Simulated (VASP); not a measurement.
# Al3Ag (Pm-3m) in VASP: a series of runs

Aim: see how the results for Al3Ag move with the level of theory and the settings. Levels: LDA, PBEsol, BLYP. Tasks: single point.

Everything below comes from runs of VASP 6.6.1. Logs are shortened: lines on timing, memory, paths and dates and some standing lists are left out, and cuts for length are marked.

## Step 1: The cell of the first run

It takes space group Pm-3m (No. 221, cubic). The conventional cell has a = 4.082 Å, b = 4.082 Å, c = 4.082 Å, α = 90.00°, β = 90.00°, γ = 90.00°. Al (site symmetry 4/mmm) has 8 Al at 2.89 Å and 4 Ag at 2.89 Å within 3.8 Å. Within 3.8 Å of Ag (site symmetry m-3m) lie 12 Al at 2.89 Å.

## Step 2: Single point, LDA

Contents of INCAR:

```
PREC = Accurate ; ENCUT = 500
EDIFF = 1E-6 ; ISMEAR = -1
SIGMA = 0.1 ; LREAL = False
LASPH = True ; NELM = 120
ALGO = Normal ; ISIF = 2
LWAVE = False ; LCHARG = False
GGA = CA ; NBANDS = 18
GGA_COMPAT = False
```

Contents of KPOINTS:

```
Automatic mesh
0
Gamma
  5 5 5
```

Contents of POSCAR:

```
Al3Ag
1.0
    4.0815130000      0.0000000000      0.0000000000
    0.0000000000      4.0815130000      0.0000000000
    0.0000000000      0.0000000000      4.0815130000
Al Ag
3 1
Direct
    0.0000000000      0.5000000000      0.5000000000
    0.5000000000      0.0000000000      0.5000000000
    0.5000000000      0.5000000000      0.0000000000
    0.0000000000      0.0000000000      0.0000000000
```

Potentials or basis: VASP PAW LDA potentials, release 64 (Al, Ag).

The run is started by

```sh
cat potpaw_LDA.64/Al/POTCAR potpaw_LDA.64/Ag/POTCAR > POTCAR
mpirun -np 1 vasp_std > vasp.out
```

OUTCAR:

```text
PREC = Accurate
   ENCUT = 500
   EDIFF = 1E-6
   ISMEAR = -1
   LREAL = False
   LASPH = True
   NELM = 120
   ISIF = 2
   GGA = CA

 ion  position               nearest neighbor table
   1  0.000  0.500  0.500-   2 2.89   3 2.89   4 2.89   3 2.89   4 2.89   2 2.89   4 2.89   4 2.89
                             2 2.89   3 2.89   3 2.89   2 2.89
   2  0.500  0.000  0.500-   1 2.89   3 2.89   4 2.89   3 2.89   4 2.89   1 2.89   3 2.89   3 2.89
                             1 2.89   4 2.89   4 2.89   1 2.89
   3  0.500  0.500  0.000-   1 2.89   2 2.89   4 2.89   1 2.89   2 2.89   2 2.89   4 2.89   2 2.89
                             1 2.89   4 2.89   1 2.89   4 2.89
   4  0.000  0.000  0.000-   1 2.89   2 2.89   3 2.89   1 2.89   2 2.89   1 2.89   3 2.89   1 2.89
                             2 2.89   3 2.89   2 2.89   3 2.89

  LATTYP: Found a simple cubic cell.
 ALAT       =     4.0815130000

  Lattice vectors:

 A1 = (   4.0815130000,   0.0000000000,   0.0000000000)
 A2 = (   0.0000000000,   4.0815130000,   0.0000000000)
 A3 = (   0.0000000000,   0.0000000000,   4.0815130000)

Analysis of symmetry for initial positions (statically):
=====================================================================
 Subroutine PRICEL returns:
 Original cell was already a primitive cell.

 Routine SETGRP: Setting up the symmetry group for a
 simple cubic supercell.

 Subroutine GETGRP returns: Found 48 space group operations
 (whereof 48 operations were pure point group operations)
 out of a pool of 48 trial point group operations.

The static configuration has the point symmetry O_h .

Analysis of symmetry for dynamics (positions and initial velocities):
=====================================================================
 Subroutine PRICEL returns:
 Original cell was already a primitive cell.

 Routine SETGRP: Setting up the symmetry group for a
 simple cubic supercell.

 Subroutine GETGRP returns: Found 48 space group operations
 (whereof 48 operations were pure point group operations)
 out of a pool of 48 trial point group operations.

The dynamic configuration has the point symmetry O_h .

 Subroutine INISYM returns: Found 48 space group operations
 (whereof 48 operations are pure point group operations),
 and found     1 'primitive' translations

[... 81 lines left out ...]
   ENCUT  =  500.0 eV  36.75 Ry    6.06 a.u.   7.44  7.44  7.44*2*pi/ulx,y,z
   NELM   =    120;   NELMIN=  2; NELMDL= -5     # of ELM steps
   EDIFF  = 0.1E-05   stopping-criterion for ELM
   LREAL  =      F    real-space projection
   EDIFFG = 0.1E-04   stopping-criterion for IOM
   NSW    =      0    number of steps for IOM
   IBRION =     -1    ionic relax: 0-MD 1-quasi-New 2-CG
   NFREE  =      0    steps in history (QN), initial steepest desc. (CG)
   ISIF   =      2    stress and relaxation
   ISYM   =      2    0-nonsym 1-usesym 2-fastsym
   POTIM  = 0.5000    time-step for ionic-motion
   TEBEG  =    0.0;   TEEND  =   0.0 temperature during run
   PSTRESS=    0.0 pullay stress
   NELECT =      20.0000    total number of electrons
   NUPDOWN=      -1.0000    fix difference up-down
   EMIN   =  10.00;   EMAX   =-10.00  energy-range for DOS
   EFERMI =   0.00;   METHOD = LEGACY
   ISMEAR =    -1;   SIGMA  =   0.10  broadening in eV -4-tet -1-fermi 0-gaus
   EFERMI_NEDOS =   21; number of points for ismear=-14 and -15
   IALGO  =     38    algorithm
   IMIX   =      4    mixing-type and parameters
     AMIX     =   0.40;   BMIX     =  1.00
     AMIX_MAG =   1.60;   BMIX_MAG =  1.00
  volume/ion in A,a.u.               =      17.00       114.71
  Fermi-wavevector in a.u.,A,eV,Ry     =   1.088755  2.057449 16.128186  1.185388
  Thomas-Fermi vector in A             =   2.224944
   LORBIT       =      0    0 simple, 1 ext, 2 COOP (PROOUT), +10 PAW based schemes
   GGA     = CA    functional components
   LHFCALC =     F    Hartree Fock is set to
   AEXX    =    0.0000 exact exchange contribution
   IVDW    =     0    specifies the selected vdW correction
   LEPSILON=     F    determine dielectric tensor
   LRPA    =     F    only Hartree local field effects (RPA)
 non-spin polarized calculation
  energy-cutoff  :      500.00
  volume of cell :       67.99
 maximum number of plane-waves:      1749
 NGX is ok and might be reduce to    30
   NGX = 15   NGY = 15   NGZ = 15

 number of electron      19.9999999 magnetization

 Free energy of the ion-electron system (eV)
  ---------------------------------------------------
  ext. energy  EPLUGINS =         0.00000000
  ---------------------------------------------------
  free energy    TOTEN  =       -16.16756622 eV

  energy without entropy =      -16.11538309  energy(sigma->0) =      -16.14147465

 E-fermi :   8.0141     XC(G=0): -10.8259

 val. band max:        7.9828380052   @ k =   0.4000   0.4000   0.4000
 cond. band min:       8.1883646455   @ k =   0.2000   0.0000   0.0000
 fundamental gap:      0.2055266403
 Fermi energy:         8.0141000950

 k-point     1 :       0.0000    0.0000    0.0000
  band No.  band energies     occupation
      1      -2.5643      2.00000
      2       1.8513      2.00000
      3       1.8513      2.00000
      4       2.5408      2.00000
      5       2.5408      2.00000
      6       2.5408      2.00000
[... 187 lines left out ...]
      5       2.6439      2.00000
      6       2.8923      2.00000
[... 10 lines left out ...]
     17      18.0806      0.00000
     18      18.2673      0.00000

------------------------ aborting loop because EDIFF is reached ----------------------------------------

  FORCE on cell =-STRESS in cart. coord.  units (eV):
  Direction    XX          YY          ZZ          XY          YZ          ZX
  --------------------------------------------------------------------------------------
  -------------------------------------------------------------------------------------
  Total       -2.4272816     -2.4272816     -2.4272816      0.0000000      0.0000000      0.0000000
  in kB      -57.1962014    -57.1962014    -57.1962014      0.0000000      0.0000000      0.0000000
  external PRESSURE =     -57.1962014 kB  Pullay stress =       0.0000000 kB

 VOLUME and BASIS-vectors are now :
 -----------------------------------------------------------------------------
  energy-cutoff  :      500.00
  volume of cell :       67.99
      direct lattice vectors                 reciprocal lattice vectors
     4.081513000  0.000000000  0.000000000     0.245007182  0.000000000  0.000000000
     0.000000000  4.081513000  0.000000000     0.000000000  0.245007182  0.000000000
     0.000000000  0.000000000  4.081513000     0.000000000  0.000000000  0.245007182

 POSITION                                       TOTAL-FORCE (eV/Angst)
 -----------------------------------------------------------------------------------
      0.00000      2.04076      2.04076         0.000000      0.000000      0.000000
      2.04076      0.00000      2.04076         0.000000      0.000000      0.000000
      2.04076      2.04076      0.00000         0.000000      0.000000      0.000000
      0.00000      0.00000      0.00000         0.000000      0.000000      0.000000
 -----------------------------------------------------------------------------------
    total drift:                                0.000000     -0.000000      0.000000

  FREE ENERGIE OF THE ION-ELECTRON SYSTEM (eV)
  ---------------------------------------------------
  free  energy   TOTEN  =       -16.1675662164 eV

  energy  without entropy=      -16.1153830924  energy(sigma->0) =      -16.14147465
```

OSZICAR:

```text
N       E                     dE             d eps       ncg     rms          rms(c)
DAV:   1     0.608315170137E+02    0.60832E+02   -0.85380E+03   360   0.929E+02
DAV:   2    -0.151980175276E+02   -0.76030E+02   -0.70440E+02   378   0.170E+02
DAV:   3    -0.172563141455E+02   -0.20583E+01   -0.20470E+01   480   0.278E+01
DAV:   4    -0.172670990880E+02   -0.10785E-01   -0.10782E-01   436   0.223E+00
DAV:   5    -0.172671944160E+02   -0.95328E-04   -0.95327E-04   450   0.214E-01    0.775E+00
DAV:   6    -0.163382069653E+02    0.92899E+00   -0.59199E+00   378   0.289E+01    0.704E+00
DAV:   7    -0.162018649380E+02    0.13634E+00   -0.51478E-01   380   0.899E+00    0.288E+00
DAV:   8    -0.161730210897E+02    0.28844E-01   -0.66736E-02   380   0.224E+00    0.511E-01
DAV:   9    -0.161676163917E+02    0.54047E-02   -0.12826E-02   430   0.143E+00    0.134E-01
DAV:  10    -0.161675685500E+02    0.47842E-04   -0.64486E-04   392   0.161E-01    0.696E-02
DAV:  11    -0.161675670788E+02    0.14712E-05   -0.99497E-06   460   0.223E-02    0.313E-02
DAV:  12    -0.161675662164E+02    0.86233E-06   -0.13606E-06   250   0.910E-03
   1 F= -.16167566E+02 E0= -.16141475E+02  d E =-.521831E-01
```

stdout:

```text
POSCAR found type information on POSCAR AlAg
 POSCAR found :  2 types and       4 ions
 scaLAPACK will be used
 LDA part: xc-table for (Slater(with rela. corr.)+CA(PZ))
 , standard interpolation
 POSCAR, INCAR and KPOINTS ok, starting setup
 FFT: planning ... GRIDC
 FFT: planning ... GRID_SOFT
 FFT: planning ... GRID
 WAVECAR not read
 entering main loop
```

It took 5.2 s on 1 thread of Intel Xeon 6975P-C (Granite Rapids), shared host; peak memory 0.14 GiB.

What came out:

- Free energy: -16.1676 eV
- Pressure: -5.7 GPa
- Band gap on the k mesh: zero (band 10 reaches 9.53 eV, above the bottom of band 11 at 6.31 eV)

Levels at points of the mesh, in eV from the Fermi level:
```csv
k point,band 6,band 7,band 8,band 9,band 10,band 11,band 12,band 13
"(0.00, 0.00, 0.00)",-5.47,-2.30,-2.30,-2.30,-0.20,0.27,0.27,5.22
```

## Step 3: Single point, PBEsol

Contents of INCAR:

```
SYSTEM = Al3Ag
PREC = Accurate ; ENCUT = 500
EDIFF = 1E-6 ; ISMEAR = -1
SIGMA = 0.1 ; LREAL = .FALSE.
LASPH = .TRUE. ; NELM = 120
ALGO = Normal ; ISIF = 2
LWAVE = .FALSE. ; LCHARG = .TRUE.
GGA = PS ; LELF = .TRUE.
LVHAR = .TRUE. ; NBANDS = 18
GGA_COMPAT = .FALSE.
```

Contents of KPOINTS:

```
regular mesh
0
G
  5 5 5
  0 0 0
```

POSCAR is that of step 2.

Potentials or basis: VASP PAW PBE potentials, release 64 (Al, Ag).

The run is started by

```sh
cat potpaw_PBE.64/Al/POTCAR potpaw_PBE.64/Ag/POTCAR > POTCAR
mpirun -np 1 vasp_std > vasp.out
```

OUTCAR:

```text
SYSTEM = Al3Ag
   PREC = Accurate
   ENCUT = 500
   EDIFF = 1E-6
   ISMEAR = -1
   LREAL = .FALSE.
   LASPH = .TRUE.
   NELM = 120
   ISIF = 2
   GGA = PS

 ion  position               nearest neighbor table
   1  0.000  0.500  0.500-   2 2.89   3 2.89   4 2.89   3 2.89   4 2.89   2 2.89   4 2.89   4 2.89
                             2 2.89   3 2.89   3 2.89   2 2.89
   2  0.500  0.000  0.500-   1 2.89   3 2.89   4 2.89   3 2.89   4 2.89   1 2.89   3 2.89   3 2.89
                             1 2.89   4 2.89   4 2.89   1 2.89
   3  0.500  0.500  0.000-   1 2.89   2 2.89   4 2.89   1 2.89   2 2.89   2 2.89   4 2.89   2 2.89
                             1 2.89   4 2.89   1 2.89   4 2.89
   4  0.000  0.000  0.000-   1 2.89   2 2.89   3 2.89   1 2.89   2 2.89   1 2.89   3 2.89   1 2.89
                             2 2.89   3 2.89   2 2.89   3 2.89

  LATTYP: Found a simple cubic cell.
 ALAT       =     4.0815130000

  Lattice vectors:

 A1 = (   4.0815130000,   0.0000000000,   0.0000000000)
 A2 = (   0.0000000000,   4.0815130000,   0.0000000000)
 A3 = (   0.0000000000,   0.0000000000,   4.0815130000)

[... 162 lines left out ...]

 E-fermi :   8.1456     XC(G=0): -10.7237

 val. band max:        8.1223982560   @ k =   0.4000   0.4000   0.4000
 cond. band min:       8.3154383544   @ k =   0.2000   0.0000   0.0000
 fundamental gap:      0.1930400984
 Fermi energy:         8.1456159006

 k-point     1 :       0.0000    0.0000    0.0000
  band No.  band energies     occupation
      1      -2.4547      2.00000
      2       2.0000      2.00000
      3       2.0000      2.00000
      4       2.6969      2.00000
      5       2.6969      2.00000
      6       2.6969      2.00000
[... 187 lines left out ...]
      5       2.7958      2.00000
      6       3.0176      2.00000
[... 10 lines left out ...]
     17      18.1950      0.00000
     18      18.4919      0.00000

------------------------ aborting loop because EDIFF is reached ----------------------------------------

  FORCE on cell =-STRESS in cart. coord.  units (eV):
  Direction    XX          YY          ZZ          XY          YZ          ZX
  --------------------------------------------------------------------------------------
  -------------------------------------------------------------------------------------
  Total       -1.5109547     -1.5109547     -1.5109547     -0.0000000     -0.0000000      0.0000000
  in kB      -35.6039730    -35.6039730    -35.6039730     -0.0000000     -0.0000000      0.0000000
  external PRESSURE =     -35.6039730 kB  Pullay stress =       0.0000000 kB

 VOLUME and BASIS-vectors are now :
 -----------------------------------------------------------------------------
  energy-cutoff  :      500.00
  volume of cell :       67.99
      direct lattice vectors                 reciprocal lattice vectors
     4.081513000  0.000000000  0.000000000     0.245007182  0.000000000  0.000000000
     0.000000000  4.081513000  0.000000000     0.000000000  0.245007182  0.000000000
     0.000000000  0.000000000  4.081513000     0.000000000  0.000000000  0.245007182

 POSITION                                       TOTAL-FORCE (eV/Angst)
 -----------------------------------------------------------------------------------
      0.00000      2.04076      2.04076         0.000000      0.000000      0.000000
      2.04076      0.00000      2.04076         0.000000      0.000000      0.000000
      2.04076      2.04076      0.00000         0.000000      0.000000      0.000000
      0.00000      0.00000      0.00000         0.000000      0.000000      0.000000
 -----------------------------------------------------------------------------------
    total drift:                                0.000000     -0.000000      0.000000

  FREE ENERGIE OF THE ION-ELECTRON SYSTEM (eV)
  ---------------------------------------------------
  free  energy   TOTEN  =       -15.4252728196 eV

  energy  without entropy=      -15.3753912742  energy(sigma->0) =      -15.40033205
```

Wall time 5.4 s (1 thread of Intel Xeon 6975P-C (Granite Rapids), shared host); peak memory 0.16 GiB.

What came out:

* Free energy: -15.4253 eV
* Pressure: -3.6 GPa
* Band gap on the k mesh: zero (band 10 reaches 9.66 eV, above the bottom of band 11 at 6.46 eV)

Levels at points of the mesh, in eV from the Fermi level:
```csv
k point,band 6,band 7,band 8,band 9,band 10,band 11,band 12,band 13
"(0.00, 0.00, 0.00)",-5.45,-2.32,-2.32,-2.32,-0.22,0.32,0.32,5.27
```

Caveat: the PAW data sets were made with another functional, which shifts forces and pressure a little.

## Step 4: Single point, BLYP

Contents of INCAR:

```
SYSTEM = Al3Ag
AGGAC = 1.0
AGGAX = 1.0
ALDAC = 0.0
ALDAX = 1.0
ALGO = Normal
EDIFF = 1E-6
ENCUT = 500
GGA = B5
GGA_COMPAT = .False.
ISIF = 2
ISMEAR = -1
LASPH = .True.
LCHARG = .False.
LREAL = .False.
LWAVE = .False.
NBANDS = 18
NELM = 120
PREC = Accurate
SIGMA = 0.1
```

Contents of KPOINTS:

```
k-points
0
Gamma
  5 5 5
  0 0 0
```

POSCAR is that of step 3.

The run is started by

```sh
cat potpaw_PBE.64/Al/POTCAR potpaw_PBE.64/Ag/POTCAR > POTCAR
mpirun -np 1 vasp_std > vasp.out
```

It took 11 s on 1 thread of Intel Xeon 6975P-C (Granite Rapids), shared host; peak memory 0.16 GiB.

It converged, with:

* Free energy: -9.9645 eV
* Pressure: 3.6 GPa
* Band gap on the k mesh: zero (band 10 reaches 10.26 eV, above the bottom of band 11 at 6.98 eV)

Levels at points of the mesh, in eV from the Fermi level:
| k point | band 7 | band 8 | band 9 | band 10 | band 11 | band 12 |
| --- | --- | --- | --- | --- | --- | --- |
| (0.00, 0.00, 0.00) | -2.32 | -2.32 | -2.32 | -0.08 | 0.22 | 0.22 |

Caveat: the PAW data sets were made with another functional, which shifts forces and pressure a little.

## Step 5: The runs side by side

| level | potentials or basis | gap on the mesh (eV) | pressure (GPa) |
| --- | --- | --- | --- |
| LDA | VASP PAW LDA potentials, release 64 (Al, Ag) | none | -5.7 |
| PBEsol | VASP PAW PBE potentials, release 64 (Al, Ag) | none | -3.6 |
| BLYP | VASP PAW PBE potentials, release 64 (Al, Ag) | none | 3.6 |

Alike in all rows: task single point; no spin polarisation; cell as given; k mesh 5 × 5 × 5; cutoff (eV) 500; smearing fermi-dirac 0.1 eV.

Caveats: the PAW data sets were made with another functional, which shifts forces and pressure a little (some runs).

Absolute energies hang on the potentials; compare differences alone.
